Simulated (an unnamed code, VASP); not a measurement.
# BP (BP (F-43m)): VASP beside the unnamed code

Aim: how closely do two programs agree when they are given the same cell, functional and k mesh? The cell is taken from a series of runs on this material, whose earlier steps may have relaxed, scaled, displaced or heated it; both programs get it as it stands.

Program: the unnamed code. Level of theory: plane waves, with VASP 6.6.1 beside it; single point at r2SCAN. Results are calculated unless marked as measured.

### 1. The structure

Symmetry: Imm2, No. 44, orthorhombic system. Conventional cell: a = 3.208 Å, b = 3.208 Å, c = 4.536 Å, α = 90.00°, β = 90.00°, γ = 90.00°. P has 4 B at 1.95 to 1.98 Å nearest. B has 4 P at 1.95 to 1.98 Å nearest. Farther neighbours are not listed. That group holds within 0.01 Å; judged at 0.001 Å it is Cm (No. 8).

As a file:

```xyz
2
Lattice="0.0000 2.2682 2.2682 2.2682 0.0000 2.2682 2.2682 2.2682 0.0000" Properties=species:S:1:pos:R:3 pbc="T T T"
P     3.3924    3.4027    3.4027
B     0.0099    2.2678    2.2678
```

### 2. VASP: single point, r2SCAN

With cell and atoms fixed, the geometry can't cause a difference; cores, projectors, grids and the points listed under the comparison can.

Lines of VASP's logs that name or quote its potential files are left out.

File INCAR:

```
SYSTEM = BP
PREC = Accurate
ENCUT = 460
EDIFF = 1E-06
NELM = 120
ISMEAR = -1
SIGMA = 0.01
LREAL = .FALSE.
ALGO = Normal
METAGGA = R2SCAN
LASPH = .TRUE.
NBANDS = 10
LORBIT = 11
LWAVE = .FALSE.
LCHARG = .FALSE.
ISIF = 2
ISYM = 2
GGA_COMPAT = .FALSE.
EFERMI = MIDGAP
LMIXTAU = .TRUE.
KPAR = 4
```

File POSCAR:

```
BP
1.0
    0.0000000000      2.2681854100      2.2681854100
    2.2681854100      0.0000000000      2.2681854100
    2.2681854100      2.2681854100      0.0000000000
P B
1 1
Direct
    0.7523612444      0.7478135441      0.7478135441
    0.9976387556      0.0021864559      0.0021864559
```

File KPOINTS:

```
Points of the shifted mesh
144
Reciprocal
 0.1250000000  0.0833333333  0.0833333333 1
 0.1250000000  0.0833333333  0.2500000000 1
 0.1250000000  0.0833333333  0.4166666667 1
 0.1250000000  0.0833333333  0.5833333333 1
 0.1250000000  0.0833333333  0.7500000000 1
 0.1250000000  0.0833333333  0.9166666667 1
 0.1250000000  0.2500000000  0.0833333333 1
 0.1250000000  0.2500000000  0.2500000000 1
 0.1250000000  0.2500000000  0.4166666667 1
 0.1250000000  0.2500000000  0.5833333333 1
 0.1250000000  0.2500000000  0.7500000000 1
 0.1250000000  0.2500000000  0.9166666667 1
 0.1250000000  0.4166666667  0.0833333333 1
 0.1250000000  0.4166666667  0.2500000000 1
 0.1250000000  0.4166666667  0.4166666667 1
 0.1250000000  0.4166666667  0.5833333333 1
 0.1250000000  0.4166666667  0.7500000000 1
 0.1250000000  0.4166666667  0.9166666667 1
 0.1250000000  0.5833333333  0.0833333333 1
 0.1250000000  0.5833333333  0.2500000000 1
 0.1250000000  0.5833333333  0.4166666667 1
 0.1250000000  0.5833333333  0.5833333333 1
 0.1250000000  0.5833333333  0.7500000000 1
 0.1250000000  0.5833333333  0.9166666667 1
 0.1250000000  0.7500000000  0.0833333333 1
 0.1250000000  0.7500000000  0.2500000000 1
 0.1250000000  0.7500000000  0.4166666667 1
 0.1250000000  0.7500000000  0.5833333333 1
 0.1250000000  0.7500000000  0.7500000000 1
 0.1250000000  0.7500000000  0.9166666667 1
 0.1250000000  0.9166666667  0.0833333333 1
 0.1250000000  0.9166666667  0.2500000000 1
 0.1250000000  0.9166666667  0.4166666667 1
 0.1250000000  0.9166666667  0.5833333333 1
 0.1250000000  0.9166666667  0.7500000000 1
 0.1250000000  0.9166666667  0.9166666667 1
 0.3750000000  0.0833333333  0.0833333333 1
 0.3750000000  0.0833333333  0.2500000000 1
 0.3750000000  0.0833333333  0.4166666667 1
 0.3750000000  0.0833333333  0.5833333333 1
 0.3750000000  0.0833333333  0.7500000000 1
 0.3750000000  0.0833333333  0.9166666667 1
 0.3750000000  0.2500000000  0.0833333333 1
 0.3750000000  0.2500000000  0.2500000000 1
 0.3750000000  0.2500000000  0.4166666667 1
 0.3750000000  0.2500000000  0.5833333333 1
 0.3750000000  0.2500000000  0.7500000000 1
 0.3750000000  0.2500000000  0.9166666667 1
 0.3750000000  0.4166666667  0.0833333333 1
 0.3750000000  0.4166666667  0.2500000000 1
 0.3750000000  0.4166666667  0.4166666667 1
 0.3750000000  0.4166666667  0.5833333333 1
 0.3750000000  0.4166666667  0.7500000000 1
 0.3750000000  0.4166666667  0.9166666667 1
 0.3750000000  0.5833333333  0.0833333333 1
 0.3750000000  0.5833333333  0.2500000000 1
 0.3750000000  0.5833333333  0.4166666667 1
 0.3750000000  0.5833333333  0.5833333333 1
 0.3750000000  0.5833333333  0.7500000000 1
 0.3750000000  0.5833333333  0.9166666667 1
 0.3750000000  0.7500000000  0.0833333333 1
 0.3750000000  0.7500000000  0.2500000000 1
 0.3750000000  0.7500000000  0.4166666667 1
 0.3750000000  0.7500000000  0.5833333333 1
 0.3750000000  0.7500000000  0.7500000000 1
 0.3750000000  0.7500000000  0.9166666667 1
 0.3750000000  0.9166666667  0.0833333333 1
 0.3750000000  0.9166666667  0.2500000000 1
 0.3750000000  0.9166666667  0.4166666667 1
 0.3750000000  0.9166666667  0.5833333333 1
 0.3750000000  0.9166666667  0.7500000000 1
 0.3750000000  0.9166666667  0.9166666667 1
 0.6250000000  0.0833333333  0.0833333333 1
 0.6250000000  0.0833333333  0.2500000000 1
 0.6250000000  0.0833333333  0.4166666667 1
 0.6250000000  0.0833333333  0.5833333333 1
 0.6250000000  0.0833333333  0.7500000000 1
 0.6250000000  0.0833333333  0.9166666667 1
 0.6250000000  0.2500000000  0.0833333333 1
 0.6250000000  0.2500000000  0.2500000000 1
 0.6250000000  0.2500000000  0.4166666667 1
 0.6250000000  0.2500000000  0.5833333333 1
 0.6250000000  0.2500000000  0.7500000000 1
 0.6250000000  0.2500000000  0.9166666667 1
 0.6250000000  0.4166666667  0.0833333333 1
 0.6250000000  0.4166666667  0.2500000000 1
 0.6250000000  0.4166666667  0.4166666667 1
 0.6250000000  0.4166666667  0.5833333333 1
 0.6250000000  0.4166666667  0.7500000000 1
 0.6250000000  0.4166666667  0.9166666667 1
 0.6250000000  0.5833333333  0.0833333333 1
 0.6250000000  0.5833333333  0.2500000000 1
 0.6250000000  0.5833333333  0.4166666667 1
 0.6250000000  0.5833333333  0.5833333333 1
 0.6250000000  0.5833333333  0.7500000000 1
 0.6250000000  0.5833333333  0.9166666667 1
 0.6250000000  0.7500000000  0.0833333333 1
 0.6250000000  0.7500000000  0.2500000000 1
 0.6250000000  0.7500000000  0.4166666667 1
 0.6250000000  0.7500000000  0.5833333333 1
 0.6250000000  0.7500000000  0.7500000000 1
 0.6250000000  0.7500000000  0.9166666667 1
 0.6250000000  0.9166666667  0.0833333333 1
 0.6250000000  0.9166666667  0.2500000000 1
 0.6250000000  0.9166666667  0.4166666667 1
 0.6250000000  0.9166666667  0.5833333333 1
 0.6250000000  0.9166666667  0.7500000000 1
 0.6250000000  0.9166666667  0.9166666667 1
 0.8750000000  0.0833333333  0.0833333333 1
 0.8750000000  0.0833333333  0.2500000000 1
 0.8750000000  0.0833333333  0.4166666667 1
 0.8750000000  0.0833333333  0.5833333333 1
 0.8750000000  0.0833333333  0.7500000000 1
 0.8750000000  0.0833333333  0.9166666667 1
 0.8750000000  0.2500000000  0.0833333333 1
 0.8750000000  0.2500000000  0.2500000000 1
 0.8750000000  0.2500000000  0.4166666667 1
 0.8750000000  0.2500000000  0.5833333333 1
 0.8750000000  0.2500000000  0.7500000000 1
 0.8750000000  0.2500000000  0.9166666667 1
 0.8750000000  0.4166666667  0.0833333333 1
 0.8750000000  0.4166666667  0.2500000000 1
 0.8750000000  0.4166666667  0.4166666667 1
 0.8750000000  0.4166666667  0.5833333333 1
 0.8750000000  0.4166666667  0.7500000000 1
 0.8750000000  0.4166666667  0.9166666667 1
 0.8750000000  0.5833333333  0.0833333333 1
 0.8750000000  0.5833333333  0.2500000000 1
 0.8750000000  0.5833333333  0.4166666667 1
 0.8750000000  0.5833333333  0.5833333333 1
 0.8750000000  0.5833333333  0.7500000000 1
 0.8750000000  0.5833333333  0.9166666667 1
 0.8750000000  0.7500000000  0.0833333333 1
 0.8750000000  0.7500000000  0.2500000000 1
 0.8750000000  0.7500000000  0.4166666667 1
 0.8750000000  0.7500000000  0.5833333333 1
 0.8750000000  0.7500000000  0.7500000000 1
 0.8750000000  0.7500000000  0.9166666667 1
 0.8750000000  0.9166666667  0.0833333333 1
 0.8750000000  0.9166666667  0.2500000000 1
 0.8750000000  0.9166666667  0.4166666667 1
 0.8750000000  0.9166666667  0.5833333333 1
 0.8750000000  0.9166666667  0.7500000000 1
 0.8750000000  0.9166666667  0.9166666667 1
```

The projector-augmented-wave data sets are P and B (PBE family, release 64).

Started as:

```
mpirun -np 4 vasp_std
```

Numbers of over 12 decimals in the logs are rounded to 6 here.

Log:

```text
[banner, memory and clock lines left out]
running    4 mpi-ranks, on    1 nodes
 distrk:  each k-point on    1 cores,    4 groups
 distr:  one band on    1 cores,    1 groups

 POSCAR found type information on POSCAR P B
 POSCAR found :  2 types and       2 ions
|                                                                             |
|               ----> ADVICE to this user running VASP <----                  |
|                                                                             |
|     You enforced a specific xc type in the INCAR file but a different       |
|     [... a line on the potential file left out ...]
|     I HOPE YOU KNOW WHAT YOU ARE DOING!                                     |
|                                                                             |

 LDA part: xc-table for (None), standard interpolation
 POSCAR, INCAR and KPOINTS ok, starting setup
 FFT: planning ... GRIDC
 FFT: planning ... GRID_SOFT
 FFT: planning ... GRID
 WAVECAR not read
 entering main loop
       N       E                     dE             d eps       ncg     rms          rms(c)
DAV:   1     0.227772398470E+01    0.22777E+01   -0.38065E+03  2888   0.670E+02
DAV:   2    -0.187071992095E+02   -0.20985E+02   -0.20071E+02  4010   0.109E+02
DAV:   3    -0.191967539525E+02   -0.48955E+00   -0.48860E+00  3526   0.153E+01
DAV:   4    -0.191985469796E+02   -0.17930E-02   -0.17928E-02  3546   0.106E+00
DAV:   5    -0.191985549745E+02   -0.79949E-05   -0.79948E-05  3450   0.653E-02    0.793E+00
DAV:   6    -0.173066267215E+02    0.18919E+01   -0.11872E+00  3336   0.641E+00    0.495E+00
DAV:   7    -0.172019878857E+02    0.10464E+00   -0.39875E-01  2940   0.381E+00    0.117E+00
DAV:   8    -0.171994229890E+02    0.25649E-02   -0.21444E-01  2892   0.364E+00    0.540E-01
DAV:   9    -0.172910990936E+02   -0.91676E-01   -0.12053E-02  3364   0.866E-01    0.349E-01
DAV:  10    -0.172995309470E+02   -0.84319E-02   -0.71078E-04  3238   0.215E-01    0.315E-01
DAV:  11    -0.173348281909E+02   -0.35297E-01   -0.72401E-03  2884   0.804E-01    0.974E-02
DAV:  12    -0.173371509471E+02   -0.23228E-02   -0.37126E-03  3258   0.522E-01    0.513E-02
DAV:  13    -0.173372299323E+02   -0.78985E-04   -0.88711E-05  3082   0.791E-02    0.340E-02
DAV:  14    -0.173372287187E+02    0.12136E-05   -0.10488E-06  3552   0.869E-03    0.364E-02
DAV:  15    -0.173373813942E+02   -0.15268E-03   -0.13475E-04  2884   0.899E-02    0.156E-02
DAV:  16    -0.173373848541E+02   -0.34599E-05   -0.42767E-06  3484   0.184E-02    0.155E-03
DAV:  17    -0.173373853630E+02   -0.50886E-06   -0.12172E-07  1518   0.291E-03
   1 F= -.17337385E+02 E0= -.17337385E+02  d E =0.000000E+00
```

From OUTCAR (step 2):

```text
ion  position               nearest neighbor table
   1  0.752  0.748  0.748-   2 1.95   2 1.95   2 1.97   2 1.98
   2  0.998  0.002  0.002-   1 1.95   1 1.95   1 1.97   1 1.98

  LATTYP: Found a face centered cubic cell.
 ALAT       =     4.5363708200

 Subroutine GETGRP returns: Found  2 space group operations
 (whereof  2 operations were pure point group operations)

The static configuration has the point symmetry C_1h.

   k-points           NKPTS =    144   k-points in BZ     NKDIM =    144   number of bands    NBANDS=     10

   dimension x,y,z NGX =    24 NGY =   24 NGZ =   24
   dimension x,y,z NGXF=    48 NGYF=   48 NGZF=   48

   ENCUT  =  460.0 eV  33.81 Ry    5.81 a.u.   5.61  5.61  5.61*2*pi/ulx,y,z

   NELECT =       8.0000    total number of electrons

 k-points in reciprocal lattice and weights: Points of the shifted mesh
   0.12500000  0.08333333  0.08333333       0.007
   0.12500000  0.08333333  0.25000000       0.007
   0.12500000  0.08333333  0.41666667       0.007
   0.12500000  0.08333333  0.58333333       0.007
   0.12500000  0.08333333  0.75000000       0.007
   0.12500000  0.08333333  0.91666667       0.007
   0.12500000  0.25000000  0.08333333       0.007
   0.12500000  0.25000000  0.25000000       0.007
   0.12500000  0.25000000  0.41666667       0.007
[...]
0.87500000  0.91666667  0.75000000       0.007
   0.87500000  0.91666667  0.91666667       0.007

 average (electrostatic) potential at core
       1 -84.3138       2 -26.0716

 E-fermi :   8.1525

 k-point     1 :       0.1250    0.0833    0.0833
  band No.  band energies     occupation
      1      -8.6653      2.00000
      2       6.1439      2.00000
      3       6.7430      2.00000
      4       7.0893      2.00000
      5      11.3957      0.00000
      6      11.4246      0.00000
      7      11.8151      0.00000
      8      15.9715      0.00000
      9      19.0074      0.00000
    ...

 k-point     2 :       0.1250    0.0833    0.2500
  band No.  band energies     occupation
      1      -8.0576      2.00000
      2       3.9839      2.00000
      3       5.1562      2.00000
      4       6.7709      2.00000
      5      11.4697      0.00000
      6      12.5582      0.00000
      7      13.0555      0.00000
      8      16.1074      0.00000
      9      18.1038      0.00000
    ...

 k-point     3 :       0.1250    0.0833    0.4167
  band No.  band energies     occupation
      1      -6.5037      2.00000
      2       0.1068      2.00000
      3       4.4585      2.00000
      4       5.7360      2.00000
      5      12.0392      0.00000
      6      12.6069      0.00000
      7      13.5964      0.00000
      8      17.2841      0.00000
      9      19.2548      0.00000
    ...

  Total       -0.0319547     -0.1216619     -0.1216619     -0.0167533     -0.2679353     -0.0167532
  in kB       -2.1937092     -8.3521708     -8.3521708     -1.1501223    -18.3939416     -1.1501218
  external PRESSURE =      -6.2993503 kB  Pullay stress =       0.0000000 kB

  energy-cutoff  :      460.00
  volume of cell :       23.34
      direct lattice vectors                 reciprocal lattice vectors
     0.000000000  2.268185410  2.268185410    -0.220440533  0.220440533  0.220440533
     2.268185410  0.000000000  2.268185410     0.220440533 -0.220440533  0.220440533
     2.268185410  2.268185410  0.000000000     0.220440533  0.220440533 -0.220440533

 POSITION                                       TOTAL-FORCE (eV/Angst)
 -----------------------------------------------------------------------------------
      3.39236      3.40267      3.40267         0.349141     -0.017346     -0.017346
      0.00992      2.26779      2.26779        -0.349141      0.017346      0.017346
 -----------------------------------------------------------------------------------
    total drift:                                0.000007     -0.000019     -0.000019

  FREE ENERGIE OF THE ION-ELECTRON SYSTEM (eV)
  ---------------------------------------------------
  free  energy   TOTEN  =       -17.3373853630 eV

  energy  without entropy=      -17.3373853630  energy(sigma->0) =      -17.33738536

 total charge
# of ion       s       p       d       tot
------------------------------------------
    1        0.987   1.585   0.000   2.572
    2        0.681   1.267   0.000   1.949
--------------------------------------------------
tot          1.668   2.853   0.000   4.521

[... 3 further parts left out ...]
```

The run ends at a pressure of -0.63 GPa, with forces up to 0.35 eV/Å.

### 3. The unnamed code: single point, r2SCAN

The unnamed code runs on its PAW soft_1 files.

The same cell, functional, mesh and smearing now go to the unnamed code.

File input.yaml:

```yaml
crystal:
  lattice:
    - [0.0, 2.26818541, 2.26818541]
    - [2.26818541, 0.0, 2.26818541]
    - [2.26818541, 2.26818541, 0.0]
  atoms:
    - { symbol: P, position: [0.7523612444248, 0.7478135441213, 0.7478135441213] }
    - { symbol: B, position: [0.9976387555752, 0.00218645587874, 0.00218645587874] }
basis:
  ecutwfc: 500.0
  ecutrho_ratio: 4
  xc_grid: 2
  fft_grid_basis: typed
  precision: f64
kpoints:
  mp_grid: { grid: [4, 6, 6], shift: [0.5, 0.5, 0.5] }
  band_path: { path: [VBM, CBM], npoints: 1 }
hamiltonian:
  xc: r2scan
  pseudopotentials:
    kind: paw
    paw: { folder: soft_1, B: "soft_1/B.paw", P: "soft_1/P.paw" }
scf:
  max_iter: 80
  self_checks: high
  occupations: { method: fermi_dirac, width: 0.01 }
output:
  forces: true
checkpoint:
  write: "../host.point.run"
  compress: false
  write_wavefunctions: true
  write_every: 100000
```

Started as:

```
dft run input.yaml --threads 4 --pin off --max-ram 7536MiB --backend cpu --events-out ev --progress --plain --runs-dir out
```

Log:

```text
Engine: dft, x86_64-unknown-linux-gnu
Pseudopotentials: kind: paw
Pseudopotential: P, paw, valence charge 5, recommended cutoff 500 eV (meta_gga), soft_1/P.paw
Pseudopotential: B, paw, valence charge 3, recommended cutoff 500 eV (meta_gga), soft_1/B.paw
Functional definition: r2SCAN
  parameter k0 = 0.174
  parameter k1 = 0.065
  parameter a1 = 4.9479
  exchange = r2scan_x(k0 = k0, k1 = k1, a1 = a1)
  correlation = r2scan_c
Crystal: 2 atoms, lattice volume = 23.338 Å³
Basis set: ecut = 500 eV, 609 PW (Γ), exchange–correlation on 48×48×48 points (8 copies of the dense FFT grid, shifted against one another)
Bands: 8, of which v1, the nominal top of the filled ones, is band 4 counted from 1 (3 counted from 0)
Symmetry: 2 space group operations
Space group: Cm (ITA 8), of the structure as read, at distance tolerance 2.9e-5 Å
k-points: 42 of 144 (time reversal used)
Non-local potential: P, projectors of the file, l = 0: 2, l = 1: 2, l = 2: 1
Non-local potential: B, projectors of the file, l = 0: 2, l = 1: 2, l = 2: 1
PAW form: soft (Blöchl's): semilocal exchange-correlation on the pseudo side does not see the compensation charge
PAW frozen core: P, regenerated for the run's functional (the file was generated under x = pbe(κ = 0.804, μ = 0.219515), c = pbe(β = 0.066725))
PAW frozen core: B, regenerated for the run's functional (the file was generated under x = pbe(κ = 0.804, μ = 0.219515), c = pbe(β = 0.066725))
PAW one-centre angular grid: P, 302 points (default); XC on 160 Gauss nodes
PAW one-centre angular grid: B, 302 points (default); XC on 223 of its mesh's 2233 points in the sphere
Initial density: superposition of atomic densities (chi_scale 0.1, normalization cell, long waves kept (reshape's long-wave potential 0.00 eV rms))
Initial wavefunctions: pseudopotential atomic-orbital guess
Functional: x = r2scan, c = r2scan; τ floored in thin density (d = 2e-4 eV/Å³)
SCF iter   1: F=—  HF=-917.106139 eV  |F-HF|=—  |Δ(HF+E_count)|=         —  Δρ=8.61e-2  dr2=1.86e0  dr2_τ=2.12e-1  ethr=3.10e-3  ⟨swp⟩=6.2  Hψ=3202  notcnv=0
preconditioner: auto → none  [insulator: Δε(μ)=2.573 eV  Ē_g=13.768 eV  σ=0.010 eV  W_gap=1.00  n_scr=0 (ndim 8)  ℏωp=21.7 eV  f_vac=0.000  D(μ)=0.00/eV (n_scr^D=0)  ε∞_Penn≈3.5]
SCF iter   2: F=—  HF=-916.708758 eV  |F-HF|=—  |Δ(HF+E_count)|=   3.97e-1  Δρ=3.07e-2  dr2=1.51e-1  dr2_τ=1.32e-2  ethr=3.10e-3  ⟨swp⟩=2.6  Hψ=990  notcnv=0
SCF iter   3: F=—  HF=-916.713911 eV  |F-HF|=—  |Δ(HF+E_count)|=   5.15e-3  Δρ=1.10e-2  dr2=1.76e-2  dr2_τ=1.04e-3  ethr=1.88e-3  ⟨swp⟩=2.0  Hψ=505  notcnv=0
SCF iter   4: F=—  HF=-916.715601 eV  |F-HF|=—  |Δ(HF+E_count)|=   1.69e-3  Δρ=1.44e-3  dr2=2.72e-4  dr2_τ=1.31e-5  ethr=2.20e-4  ⟨swp⟩=3.2  Hψ=676  notcnv=0
SCF iter   5: F=—  HF=-916.715677 eV  |F-HF|=—  |Δ(HF+E_count)|=   7.64e-5  Δρ=1.04e-4  dr2=2.52e-6  dr2_τ=1.01e-7  ethr=3.40e-6  ⟨swp⟩=2.9  Hψ=663  notcnv=0
SCF iter   6: F=-916.715677 eV  HF=-916.715677 eV  |F-HF|=1.48e-8  |Δ(HF+E_count)|=   5.98e-8  Δρ=1.16e-5  dr2=1.09e-8  dr2_τ=5.74e-10  ethr=1.25e-9  ⟨swp⟩=8.0  Hψ=2132  notcnv=0
SCF 1 converged in 6 iterations: F = -916.715677 eV  dr2 = 1.09e-8
  greatest PAW one-centre occupation: 0.764 electrons in one spin orbital (limit 2), on the P atom at site 0 (counted from 0), in its partial waves of l = 0
NSCF: frozen V_eff on 68 k-points
NSCF: frozen V_eff on 68 k-points
[...]
SCF converged after 6 iterations
Free energy (F): -916.715677 eV
Harris-Foulkes:  -916.715677 eV  (|F-HF|=1.48e-8)
Internal energy: -916.715677 eV  (E = F + TS)
E sigma→0 (E₀):  -916.715677 eV
Fermi energy:    9.961542 eV
--- Per-component energies (eV) ---
  E_band       = 18.907549
  E_kinetic    = 120.625711
  E_local      = -60.455899  (includes V_loc(G=0)·N_el)
  E_nonlocal   = 38.876378
  E_hartree    = 17.079627
  E_xc         = -101.521449
  E_vxc        = -109.014367  (∫ρ·V_xc dr)
  E_paw        = -645.624361  (= ΣΔE_a)
  E_vpaw       = -10.226132  (= ΣTr[D̂ρ^β])
  E_aug_tail   = 0.000000  (compensation charges beyond the density's cutoff)
  E_vtau       = 4.942886  (kinetic-family band-sum trace: ∫τ·v_τ [+ j·A + Jᵃ·Aᵃ] dr)
  E_ewald      = -285.586400
  E_core_change = -0.109284  (= ΣΔE_core)
  E_smearing   = -0.000000  (= −TS)
  E_closure    = 0.000000  (closes the sum)
  Σ components = -916.715677   (vs F -916.715677, Δ=0.00e0)
--- Forces (eV/Å), atoms counted from 1 ---
  atom   1  P      0.35017544    -0.01728052    -0.01728052
  atom   2  B     -0.35014670     0.01727984     0.01727984
  max |Σ_I F_I| component: 2.87e-5 eV/Å
--- Band table (eV; the first three rows and the last of 42) ---
  k-point 0: bands = ["-6.8571", "7.9633", "8.5640", "8.9137", "13.1769", "13.2137", "13.5981", "17.7584"]
  k-point 1: bands = ["-6.2494", "5.7995", "6.9724", "8.5932", "13.2546", "14.3413", "14.8382", "17.8832"]
  k-point 2: bands = ["-4.6954", "1.9180", "6.2740", "7.5548", "13.8244", "14.3859", "15.3754", "19.0570"]
  k-point 41: bands = ["-3.8686", "0.3945", "6.9243", "6.9468", "13.3707", "14.3834", "14.9073", "19.9789"]
```

Wall time 1.1 s (4 threads of AMD EPYC 9B45 (Zen 5), shared host); peak memory 0.34 GiB.

(Part 1 of 2 ends here.)

[Lines on the potential files, build, host, timing and source positions are cut from VASP's logs without a mark.]

[Logs are printed without paths, hosts, clocks, repeated set-up lines and the standing remarks that a program may print on its own settings, such as how far it seeks lower states.]

[Hosts, paths, dates, database ids (printed as entryN), source tags and the programs' standing remarks are cut or masked in the printed files.]
